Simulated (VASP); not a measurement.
# CaSnF4 (P4/mmm) in VASP: notebook, part 2 of 2

VASP 6.6.1. The steps go on from the part before.

## 4. Single point, r2SCAN

This run uses another cell than the first one, of 16.69 Å³/atom, 1.052 times its volume.

The input, POSCAR:

```
CaSnF4
1.0
    4.1086084544      0.0000000000      0.0000000000
    0.0000000000      4.1086084544      0.0000000000
    0.0000000000      0.0000000000      5.9306757183
Ca Sn F
1 1 4
Direct
    0.0000000000      0.0000000000      0.5000000000
    0.5000000000      0.5000000000      0.0000000000
    0.5000000000      0.0000000000      0.2657380000
    0.5000000000      0.0000000000      0.7342620000
    0.0000000000      0.5000000000      0.7342620000
    0.0000000000      0.5000000000      0.2657380000
```

The input, INCAR.step1:

```
SYSTEM = CaSnF4
  PREC = Accurate
  ENCUT = 520
  ISMEAR = 0
  SIGMA = 0.01
  LREAL = .False.
  LASPH = .True.
  NELM = 100
  NBANDS = 35
  GGA = PE
  ALGO = Normal
  EDIFF = 1E-4
  LWAVE = .True.
  LCHARG = .False.
```

The input, INCAR.step2:

```
SYSTEM = CaSnF4
  PREC = Accurate
  ENCUT = 520
  EDIFF = 1E-7
  ISMEAR = 0
  SIGMA = 0.01
  LREAL = .False.
  LASPH = .True.
  NELM = 100
  ALGO = Normal
  ISIF = 2
  LWAVE = .False.
  LCHARG = .True.
  METAGGA = R2SCAN
  LMIXTAU = .True.
  LELF = .True.
  LVHAR = .True.
  NBANDS = 35
  ISTART = 1
```

The input, KPOINTS:

```
regular mesh
0
Gamma
  6 6 4
  0 0 0
```

Potentials or basis: VASP PAW PBE potentials, release 64 (Ca_sv, Sn_d, F).

Run with:

```sh
$ cat potpaw_PBE.64/Ca_sv/POTCAR potpaw_PBE.64/Sn_d/POTCAR potpaw_PBE.64/F/POTCAR > POTCAR
$ cp INCAR.step1 INCAR
$ mpirun -np 1 vasp_std > vasp.out
$ cp INCAR.step2 INCAR
$ mpirun -np 1 vasp_std > vasp.out
```

OUTCAR:

```text
SYSTEM = CaSnF4
   PREC = Accurate
   ENCUT = 520
   EDIFF = 1E-7
   ISMEAR = 0
   LREAL = .False.
   LASPH = .True.
   NELM = 100
   ISIF = 2
   METAGGA = R2SCAN
   ISTART = 1

 ion  position               nearest neighbor table
   1  0.000  0.000  0.500-   3 2.48   4 2.48   5 2.48   6 2.48   5 2.48   6 2.48   3 2.48   4 2.48

   2  0.500  0.500  0.000-   3 2.59   4 2.59   5 2.59   6 2.59   3 2.59   4 2.59   5 2.59   6 2.59

   3  0.500  0.000  0.266-   1 2.48   1 2.48   2 2.59   2 2.59
   4  0.500  0.000  0.734-   1 2.48   1 2.48   2 2.59   2 2.59
   5  0.000  0.500  0.734-   1 2.48   1 2.48   2 2.59   2 2.59
   6  0.000  0.500  0.266-   1 2.48   1 2.48   2 2.59   2 2.59

  LATTYP: Found a simple tetragonal cell.
 ALAT       =     4.1086084544
 C/A-ratio  =     1.4434755183

  Lattice vectors:

 A1 = (   4.1086084544,   0.0000000000,   0.0000000000)
 A2 = (   0.0000000000,   4.1086084544,   0.0000000000)
 A3 = (   0.0000000000,   0.0000000000,   5.9306757183)

Analysis of symmetry for initial positions (statically):
[... 184 lines left out ...]
 val. band max:        0.8840106082   @ k =   0.5000   0.5000   0.5000
 cond. band min:       4.9003048576   @ k =   0.0000   0.0000   0.5000
 fundamental gap:      4.0162942494
 Fermi energy:         0.9875100738

 k-point     1 :       0.0000    0.0000    0.0000
  band No.  band energies     occupation
      1     -39.0914      2.00000
      2     -21.9342      2.00000
      3     -21.9111      2.00000
      4     -21.6157      2.00000
      5     -21.3802      2.00000
      6     -19.6698      2.00000
[... 901 lines left out ...]
     34       9.7492      0.00000
     35      11.3699      0.00000

 [... further k-points ...]

------------------------ aborting loop because EDIFF is reached ----------------------------------------

  FORCE on cell =-STRESS in cart. coord.  units (eV):
  Direction    XX          YY          ZZ          XY          YZ          ZX
  --------------------------------------------------------------------------------------
  -------------------------------------------------------------------------------------
  Total       -4.4760491     -4.4760491     -4.8355986      0.0000000     -0.0000000     -0.0000000
  in kB      -71.6327679    -71.6327679    -77.3868446      0.0000000     -0.0000000     -0.0000000
  external PRESSURE =     -73.5507935 kB  Pullay stress =       0.0000000 kB

 VOLUME and BASIS-vectors are now :
 -----------------------------------------------------------------------------
  energy-cutoff  :      520.00
  volume of cell :      100.11
      direct lattice vectors                 reciprocal lattice vectors
     4.108608454  0.000000000  0.000000000     0.243391409  0.000000000  0.000000000
     0.000000000  4.108608454  0.000000000     0.000000000  0.243391409  0.000000000
     0.000000000  0.000000000  5.930675718     0.000000000  0.000000000  0.168614851

 POSITION                                       TOTAL-FORCE (eV/Angst)
 -----------------------------------------------------------------------------------
      0.00000      0.00000      2.96534         0.000000     -0.000000      0.000000
      2.05430      2.05430      0.00000         0.000000     -0.000000      0.000000
      2.05430      0.00000      1.57601         0.000000     -0.000000     -0.092394
      2.05430      0.00000      4.35467         0.000000     -0.000000      0.092394
      0.00000      2.05430      4.35467        -0.000000     -0.000000      0.092394
      0.00000      2.05430      1.57601         0.000000      0.000000     -0.092394
 -----------------------------------------------------------------------------------
    total drift:                                0.000000     -0.000000      0.000000

  FREE ENERGIE OF THE ION-ELECTRON SYSTEM (eV)
  ---------------------------------------------------
  free  energy   TOTEN  =       -63.3911579326 eV

  energy  without entropy=      -63.3911579326  energy(sigma->0) =      -63.39115793
```

OSZICAR.step1:

```text
N       E                     dE             d eps       ncg     rms          rms(c)
DAV:   1     0.667521478958E+03    0.66752E+03   -0.26772E+04  2170   0.183E+03
DAV:   2     0.579035094805E+02   -0.60962E+03   -0.57611E+03  2432   0.526E+02
DAV:   3    -0.297052662070E+02   -0.87609E+02   -0.86409E+02  2294   0.184E+02
DAV:   4    -0.348329336079E+02   -0.51277E+01   -0.51095E+01  3089   0.430E+01
DAV:   5    -0.349906115644E+02   -0.15768E+00   -0.15744E+00  3169   0.608E+00    0.114E+01
DAV:   6    -0.313762342705E+02    0.36144E+01   -0.14238E+01  2654   0.223E+01    0.437E+00
DAV:   7    -0.313025997393E+02    0.73635E-01   -0.74059E-01  2727   0.530E+00    0.241E+00
DAV:   8    -0.312727907106E+02    0.29809E-01   -0.21065E-01  2714   0.621E+00    0.394E-01
DAV:   9    -0.312792088460E+02   -0.64181E-02   -0.35190E-02  2808   0.124E+00    0.179E-01
DAV:  10    -0.312828122730E+02   -0.36034E-02   -0.45362E-03  2644   0.661E-01    0.654E-02
DAV:  11    -0.312832320492E+02   -0.41978E-03   -0.65393E-04  2283   0.177E-01    0.247E-02
DAV:  12    -0.312833252947E+02   -0.93245E-04   -0.11369E-04  1853   0.699E-02
   1 F= -.31283325E+02 E0= -.31283325E+02  d E =-.535232E-97
```

It took 3.8 min on 1 thread of Intel Xeon Platinum 8488C (Sapphire Rapids), shared host; peak memory 0.28 GiB.

Results:

| Quantity | Value |
| --- | --- |
| Free energy | -63.3912 eV |
| Pressure | -7.4 GPa |
| Largest force | 0.092 eV/Å |
| Band gap on the k mesh | 4.02 eV, indirect (least direct gap 4.33 eV) |

Forces in eV/Å, atoms in the order of the input:
```
Ca   0.000  0.000  0.000
Sn   0.000  0.000  0.000
F    0.000  0.000 -0.092
F    0.000  0.000  0.092
F    0.000  0.000  0.092
F    0.000  0.000 -0.092
```

Levels at points of the mesh, in eV from the valence-band top:
| k point | band 24 | band 25 | band 26 | band 27 | band 28 | band 29 |
| --- | --- | --- | --- | --- | --- | --- |
| (0.00, 0.00, 0.00) | -2.28 | -2.17 | -1.57 | 5.03 | 6.43 | 6.43 |
| (0.50, 0.00, 0.00) | -2.41 | -2.27 | -0.25 | 4.09 | 6.30 | 6.75 |
| (0.50, 0.50, 0.00) | -2.13 | -2.09 | -0.28 | 4.90 | 4.90 | 6.78 |
| (0.00, 0.00, 0.50) | -2.29 | -2.29 | -0.64 | 4.02 | 6.45 | 6.45 |
| (0.50, 0.00, 0.50) | -2.84 | -2.79 | -0.01 | 4.56 | 5.89 | 6.83 |
| (0.50, 0.50, 0.50) | -2.17 | -2.09 | 0.00 | 5.05 | 5.05 | 6.77 |

Caveat: the PAW data sets were made with another functional, which shifts forces and pressure a little; spin-orbit coupling is left out, which moves the levels of the heavy elements.

## 5. Summary

| cell | gap on the mesh (eV) | pressure (GPa) | largest force (eV/Å) |
| --- | --- | --- | --- |
| a = 4.040, b = 4.040, c = 5.831 Å, 6 atoms | 3.91 | -4.5 | 0.07 |
| a = 4.075, b = 4.075, c = 5.881 Å, 6 atoms | 3.97 | -6.0 | 0.08 |
| a = 4.109, b = 4.109, c = 5.931 Å, 6 atoms | 4.02 | -7.4 | 0.09 |

Alike in all rows: task single point; level r2SCAN; potentials or basis VASP PAW PBE potentials, release 64 (Ca_sv, Sn_d, F); no spin polarisation; k mesh 6 × 6 × 4; cutoff (eV) 520; smearing gaussian 0.01 eV.

Caveats: the PAW data sets were made with another functional, which shifts forces and pressure a little; spin-orbit coupling is left out, which moves the levels of the heavy elements.

Total energies depend on the potentials used, so only differences within one code and one set of settings carry meaning.
